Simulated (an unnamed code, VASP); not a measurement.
# Cross-check of YZr15O32 between VASP and the unnamed code, part 2 of 2

Wanted: the spread between two codes on one cell, functional and k mesh. The cell is taken from a series of runs on this material, whose earlier steps may have relaxed, scaled, displaced or heated it; both programs get it as it stands.

VASP 6.6.1 and the unnamed code.

So far. Step 2 (VASP: single point, PBE0): The run ends at a pressure of 6.99 GPa, with forces up to 3.5 eV/Å.

## Step 3: unnamed code: single point, PBE0

Level of this step: the unnamed code beside VASP: Kohn-Sham DFT, plane waves, PBE0 (unnamed code).

The unnamed code runs on its PAW soft_1 files.

The same cell, functional and mesh now go to the unnamed code.

The input, input.yaml:

```yaml
crystal:
  checkpoint: "../q0_M1.hrelax.run"
  host: checkpoint
total_charge: -1
basis:
  ecutwfc: 420
  xc_grid: 2
hamiltonian:
  xc: pbe0
  pseudopotentials: { kind: paw, paw: { folder: soft_1 } }
kpoints:
  mp_grid: { grid: [1, 1, 1] }
scf:
  occupations: { method: fixed }
  max_iter: 60
output:
  forces: true
  charged_corrections:
    epsilon: [5.41, 5.73, 5.43]
    static_epsilon: [22.67, 29.02, 27.41]
    defect_position: [0.269322, 0.48787, 0.148592]
  eigenvalues: true
  eigenstates: { localisation: true }
  populations: true
checkpoint:
  write: "../q0_M1.hyb.at_qm1.run"
  compress: false
  write_wavefunctions: false
  write_every: 100000
```

The run is started by

```bash
$ dft run input.yaml --threads 8 --pin off --max-ram 17899MiB --backend cpu --events-out ev --progress --plain --runs-dir out
```

Numbers of over 12 decimals in the logs are rounded to 6 here.

The log of the run:

```text
crystal.checkpoint: the structure is that of <dir>, a `relax` run, at its step 9: its result, under pbe0 at a charge of 0 e; 48 atoms read, 0 with a starting moment; this deck's charge is -1 e; no density is read with it (checkpoint.read); crystal.structure_sha256 for this input is
Engine: dft, aarch64-unknown-linux-gnu
Pseudopotentials: kind: paw
Pseudopotential: Zr, paw, valence charge 12, recommended cutoff 420 eV (normal), soft_1/Zr.paw
Pseudopotential: Y, paw, valence charge 11, recommended cutoff 420 eV (normal), soft_1/Y.paw
Pseudopotential: O, paw, valence charge 6, recommended cutoff 420 eV (normal), soft_1/O.paw
Functional definition: PBE0
  parameter a = 0.25
  parameter kappa = 0.804
  parameter beta = 0.066725
  exchange = (1 - a)*pbe_x(kappa = kappa, mu = beta*pi^2/3) + a*exact_x
  correlation = pbe_c(beta = beta)
davidson cushion auto → on  (no smearing: the cushion is to keep the highest requested band from converging to the state above it; pin scf.eigensolver.cushion to override)
Crystal: 48 atoms, lattice volume = 538.444 Å³
Basis set: ecut = 420 eV, 10501 PW (Γ), exchange–correlation on 120×120×120 points (8 copies of the dense FFT grid, shifted against one another)
Bands: 240, of which v1, the nominal top of the filled ones, is band 192 counted from 1 (191 counted from 0)
Symmetry: 1 space group operations
Space group: P1 (ITA 1), of the structure as read, at distance tolerance 8.1e-5 Å
k-points: 1
Non-local potential: Zr, projectors of the file, l = 0: 3, l = 1: 2, l = 2: 2, l = 3: 1
Non-local potential: Y, projectors of the file, l = 0: 3, l = 1: 2, l = 2: 2, l = 3: 1
Non-local potential: O, projectors of the file, l = 0: 2, l = 1: 2, l = 2: 1
PAW form: soft (Blöchl's): semilocal exchange-correlation on the pseudo side does not see the compensation charge
PAW frozen core: Zr, regenerated for the run's functional, and the local potential with it (the file was generated under x = pbe(κ = 0.804, μ = 0.219515), c = pbe(β = 0.066725))
PAW frozen core: Y, regenerated for the run's functional, and the local potential with it (the file was generated under x = pbe(κ = 0.804, μ = 0.219515), c = pbe(β = 0.066725))
PAW frozen core: O, regenerated for the run's functional, and the local potential with it (the file was generated under x = pbe(κ = 0.804, μ = 0.219515), c = pbe(β = 0.066725))
PAW one-centre angular grid: Zr, 590 points (default); XC on 64 Gauss nodes
PAW one-centre angular grid: Y, 590 points (default); XC on 64 Gauss nodes
PAW one-centre angular grid: O, 110 points (default); XC on 64 Gauss nodes
Initial density: superposition of atomic densities (chi_scale 0.1, normalization cell, long waves kept (reshape's long-wave potential 0.04 eV rms))
Initial wavefunctions: pseudopotential atomic-orbital guess
Functional: x = pbe(κ = 0.804, μ = 0.219515), c = pbe(β = 0.066725), warm-up for x = 0.75 pbe(κ = 0.804, μ = 0.219515) + 0.25 exact, c = pbe(β = 0.066725)
SCF iter   1: F=—  HF=-84834.559734 eV  |F-HF|=—  |Δ(HF+E_count)|=         —  Δρ=5.52e-2  dr2=1.62e1  ethr=1.00e-1  ⟨swp⟩=4.0  Hψ=701  notcnv=0
preconditioner: auto → none  [insulator: Δε(μ)=3.588 eV  Ē_g=16.894 eV  n_scr=148 (ndim 8)  ℏωp=30.0 eV  f_vac=0.000]
SCF iter   2: F=—  HF=-84834.632809 eV  |F-HF|=—  |Δ(HF+E_count)|=   7.31e-2  Δρ=3.97e-2  dr2=5.39e0  ethr=4.22e-3  ⟨swp⟩=4.0  Hψ=706  notcnv=0
SCF iter   3: F=—  HF=-84834.707190 eV  |F-HF|=—  |Δ(HF+E_count)|=   7.44e-2  Δρ=2.08e-2  dr2=2.97e0  ethr=1.40e-3  ⟨swp⟩=3.0  Hψ=671  notcnv=0
iter 4 solved again at ethr=7.00e-5 eV; its pass at ethr=7.72e-4 eV (dr2=2.69e-1 eV) is discarded
SCF iter   4: F=—  HF=-84834.457064 eV  |F-HF|=—  |Δ(HF+E_count)|=   2.50e-1  Δρ=6.96e-3  dr2=2.72e-1  ethr=7.00e-5  ⟨swp⟩=2.0  Hψ=1119  notcnv=0
SCF iter   5: F=—  HF=-84834.434830 eV  |F-HF|=—  |Δ(HF+E_count)|=   2.22e-2  Δρ=2.99e-3  dr2=2.88e-2  ethr=7.00e-5  ⟨swp⟩=3.0  Hψ=592  notcnv=0
SCF iter   6: F=—  HF=-84834.439550 eV  |F-HF|=—  |Δ(HF+E_count)|=   4.72e-3  Δρ=9.85e-4  dr2=4.36e-3  ethr=7.51e-6  ⟨swp⟩=3.0  Hψ=666  notcnv=0
SCF iter   7: F=-84834.439286 eV  HF=-84834.439659 eV  |F-HF|=3.73e-4  |Δ(HF+E_count)|=   1.09e-4  Δρ=3.67e-4  dr2=6.32e-4  ethr=1.13e-6  ⟨swp⟩=3.0  Hψ=614  notcnv=0
SCF 1 stopped early in 7 iterations: F = -84834.439286 eV  dr2 = 6.32e-4
  greatest PAW one-centre occupation: 0.997 electrons in one spin orbital (limit 2), on the Zr atom at site 14 (counted from 0), in its partial waves of l = 0
Initial density: handed on by an earlier stage of this run
Initial wavefunctions: those handed on with the density
Functional: x = 0.75 pbe(κ = 0.804, μ = 0.219515) + 0.25 exact, c = pbe(β = 0.066725)
[...]
SCF iter   4: F=—  HF=-84868.050072 eV  |F-HF|=—  |Δ(HF+E_count)|=   3.87e-9  Δρ=1.77e-6  dr2=1.93e-8  ethr=7.27e-11  ⟨swp⟩=4.0  Hψ=597  notcnv=0
SCF iter   5: F=—  HF=-84868.050072 eV  |F-HF|=—  |Δ(HF+E_count)|=   8.57e-8  Δρ=2.05e-6  dr2=2.12e-8  ethr=2.91e-12  ⟨swp⟩=9.0  Hψ=786  notcnv=0
SCF iter   6: F=-84868.050072 eV  HF=-84868.050072 eV  |F-HF|=4.66e-10  |Δ(HF+E_count)|=   5.06e-9  Δρ=4.02e-7  dr2=1.16e-9  ethr=2.91e-12  ⟨swp⟩=4.0  Hψ=629  notcnv=0
SCF 3 converged in 6 iterations: F = -84868.050072 eV  dr2 = 1.16e-9
  Residual-converged pass: ⟨swp⟩=2.0  Hψ=474  notcnv=0  max |occ|·‖R‖ = 1.1e-6 eV (tolerance 2.2e-6 eV)  dr2=1.18e-9  dr2_onsite=5.67e-11  max |Δocc| = 0.0e0
hybrid outer 2: dexx = +2.911e-6 eV, tail = 3.39e-8 eV, Δε = 9.99e-4 eV (about 1.45e-5 eV left of the loop's levels), ΔF = 2.94e-3 eV/Å (tail 2.10e-4)
hybrid SCF converged: 2 outer / 15 inner (+7 warm-up), last move |dexx| = 2.91e-6 eV, tail = 3.39e-8 eV
Stability not checked: this state was not tested for a lower state beside it, because the functional holds exact exchange (a hybrid, or Hartree-Fock), whose exchange loop this test does not read (fock_operator; see scf.lower_state_search)
Free energy (F): -84868.050072 eV
Frozen-core exchange: fock
Harris-Foulkes:  -84868.050072 eV  (|F-HF|=4.66e-10)
Internal energy: -84868.050072 eV  (E = F + TS)
E sigma→0 (E₀):  -84868.050072 eV
Fermi energy:    10.706935 eV
--- Per-component energies (eV) ---
  E_band       = -2044.769563
  E_kinetic    = 10563.271811
  E_local      = -18322.592794  (includes V_loc(G=0)·N_el)
  E_nonlocal   = 2730.313758
  E_hartree    = 6334.890964
  E_xc         = -3742.528400
  E_vxc        = -4589.066196  (∫ρ·V_xc dr)
  E_exx        = -1294.105954  (= α·E_x^exact, valence–valence)
  E_paw        = -52317.833378  (= ΣΔE_a)
  E_vpaw       = -2508.291680  (= ΣTr[D̂ρ^β])
  E_aug_tail   = 0.024358  (compensation charges beyond the density's cutoff)
  E_ewald      = -28812.583812
  E_core_change = -6.906628  (= ΣΔE_core)
  E_smearing   = -0.000000  (= −TS)
  E_closure    = 0.000001  (closes the sum)
  E_deformation_potential = -21.205469  (in the stress; not in F)
  Σ components = -84868.050072   (vs F -84868.050072, Δ=1.46e-11)
--- Forces (eV/Å), atoms counted from 1 ---
  atom   1  Zr     2.26834256     2.08021576    -1.60529414
  atom   2  Zr    -0.53393562     0.26467091    -0.30015182
  atom   3  Zr    -0.00040619    -0.32266580    -0.09226062
  atom   4  Zr     0.12137553     0.11260350     0.35084094
  atom   5  Zr     0.07552306    -0.02879729     0.24625332
  atom   6  Zr    -0.12234311     0.75036600    -0.20496886
  atom   7  Zr     0.60657837    -0.34583623    -0.28555119
  atom   8  Y     -1.07527829    -2.12443208    -1.02485613
  atom   9  Zr     0.55198382    -0.97229494     0.94063613
  atom  10  Zr    -0.22244597    -0.07971723     0.13286250
  atom  11  Zr     0.16997379     0.31974527     0.07542653
  atom  12  Zr    -0.09638570    -0.01472605    -0.09651258
  atom  13  Zr     0.00728229    -0.21424301     0.06190554
  atom  14  Zr    -0.13972046     0.11195550    -0.61407675
  atom  15  Zr    -0.99539214     1.50070606     2.81986438
  atom  16  Zr     0.17106350     0.06990166     0.11558365
  atom  17  O     -0.13907894     0.70899340    -0.03953239
  atom  18  O      0.04501665     0.03074335    -0.00908906
  atom  19  O     -0.26877777    -0.91550874    -0.24670692
  atom  20  O      0.08561581    -0.03234362    -0.01067740
  atom  21  O      0.59428334    -0.61925986    -0.00205798
  atom  22  O     -0.16364385    -0.17212754    -0.03465327
  atom  23  O      0.01417815    -0.04155242     0.00770639
  atom  24  O      0.04554131     0.03097999    -0.03401192
[...]
atom  41  O      0.30430981     0.29549509    -0.42353066
  atom  42  O     -0.15791197    -0.08184540    -0.11561581
  atom  43  O     -0.08619653    -0.04964503     0.11801007
  atom  44  O      0.15784848     0.04488266     0.34905105
  atom  45  O      0.08343051     0.10276225    -0.09424568
  atom  46  O     -0.01314654    -0.35854017     0.32168210
  atom  47  O     -0.23751239    -0.19934358    -0.14310329
  atom  48  O     -0.04233854     0.18115268     0.16689547
  max |Σ_I F_I| component: 9.34e-5 eV/Å
--- Charged-cell corrections in eV (Makov–Payne, q = -1.000 e, ε = [5.410, 5.730, 5.430] of the electrons, [22.670, 29.020, 27.410] with the ions) ---
  F (periodic)     = -84868.050072  (uncorrected; the corrections below are reported, never added to it)
  E_corr1          = +0.462946  (monopole, q²α_M/2ε̄L, of the cell on which ε is isotropic)
  F Makov-Payne    = n/a  (the rows are of the electrons' constant alone; dft place-levels tells what screens the charge)
  no potential alignment in this run, which stands beside a crystal: run the host's input off dft write-host-input, and read the two finished runs by dft place-levels (neither reads a slab, a wire or a sheet, whose cell leaves a vacuum)
--- Band table (eV) ---
  k-point 0: bands = [... 188 lower, 9.6742, 9.8184, 10.0458, 10.7069, 16.1787, 16.2310, 16.3918, 16.4298, ... 44 higher]
--- Löwdin populations: 48 sites ---
  site symbol       q [e]
     0     Zr     10.4286
     1     Zr     10.4266
     2     Zr     10.4169
     3     Zr     10.4269
     4     Zr     10.4191
     5     Zr     10.4155
     6     Zr     10.4278
     7      Y      9.9067
     8     Zr     10.4141
     9     Zr     10.4221
    10     Zr     10.4288
    11     Zr     10.4161
    12     Zr     10.4182
    13     Zr     10.4243
    14     Zr     10.4410
    15     Zr     10.4166
    16      O      6.7248
    17      O      6.7544
    18      O      6.7511
    19      O      6.7531
    20      O      6.7990
    21      O      6.7494
    22      O      6.7516
    23      O      6.7505
[...]
40      O      6.7517
    41      O      6.7573
    42      O      6.7597
    43      O      6.7349
    44      O      6.7486
    45      O      6.7518
    46      O      6.7459
    47      O      6.7260
  spilling = 0.004542 (of n_electrons = 384.000000)
```

Run time: 31 s. Hardware: 8 threads of Arm Neoverse V1, shared host; peak memory 1.3 GiB.

The column dr2 measures how far the density is from self-consistency, as an energy; F and HF (Harris–Foulkes) agree once it is small.

## Step 4: Side by side

Known differences besides the potentials themselves: exact exchange at q = 0 is treated differently, which shows on coarse meshes; VASP keeps PBE cores, the unnamed code makes them for the functional; fixed occupations in the unnamed code, narrow Gaussian smearing in VASP; the cutoff is 420 eV in the unnamed code and 520 eV in VASP (PREC = Accurate, projectors in real space); VASP takes a coarser grid for exact exchange (PRECFOCK = Fast). Total energies have different zeros and are not compared.

The two programs side by side:

```csv
quantity,unnamed code,VASP,difference
gap on the k mesh (eV),5.472,5.546,-0.074
```

Forces on 10 of the 48 atoms, those with the largest forces and the largest differences (eV/Å; atoms numbered as in POSCAR):

```csv
atom,"unnamed code x, y, z","VASP x, y, z"
Zr1,"2.268, 2.080, -1.605","2.270, 2.067, -1.602"
Zr8,"0.552, -0.972, 0.941","0.554, -0.957, 0.939"
Zr14,"-0.995, 1.501, 2.820","-0.989, 1.486, 2.822"
Y16,"-1.075, -2.124, -1.025","-1.069, -2.119, -1.023"
O19,"-0.269, -0.916, -0.247","-0.244, -0.919, -0.241"
O25,"-1.650, 0.627, 0.126","-1.656, 0.650, 0.118"
O26,"0.661, 0.107, -0.088","0.612, 0.151, -0.079"
O33,"-0.417, -0.010, -0.967","-0.410, -0.026, -0.966"
O44,"0.158, 0.045, 0.349","0.153, 0.086, 0.308"
O48,"-0.042, 0.181, 0.167","-0.033, 0.146, 0.144"
```

The forces differ by 16 meV/Å r.m.s., which is 2.9 % of the r.m.s. force of 0.556 eV/Å (both taken over all components). A gap on the mesh is an upper bound, since the band edges may lie between its points. The cell carries a charge of -1 e against a uniform background, so its pressure also hangs on how the neutralising background is counted, and in a defect's cell a gap may be the spacing between its levels.

## Step 5: Outcome

* r.m.s. force difference (single point, PBE0): 2.9 % of the r.m.s. force
* difference in gap on the k mesh (single point, PBE0): -0.074 eV

In words: The r.m.s. force difference is 2.9 % of the r.m.s. force (single point, PBE0), at about the 3 % picked in this series as the mark of a large difference. Such differences can come from data sets, numerical settings and the points named under the comparisons, not from the functional's error against experiment.

[Lines on the potential files, build, host, timing and source positions are cut from VASP's logs without a mark.]

[Logs are printed without paths, hosts, clocks, repeated set-up lines and the standing remarks that a program may print on its own settings, such as how far it seeks lower states.]

[Hosts, paths, dates, database ids (printed as entryN), source tags and the programs' standing remarks are cut or masked in the printed files.]

[VASP runs that did not converge can be left out without a line of their own.]
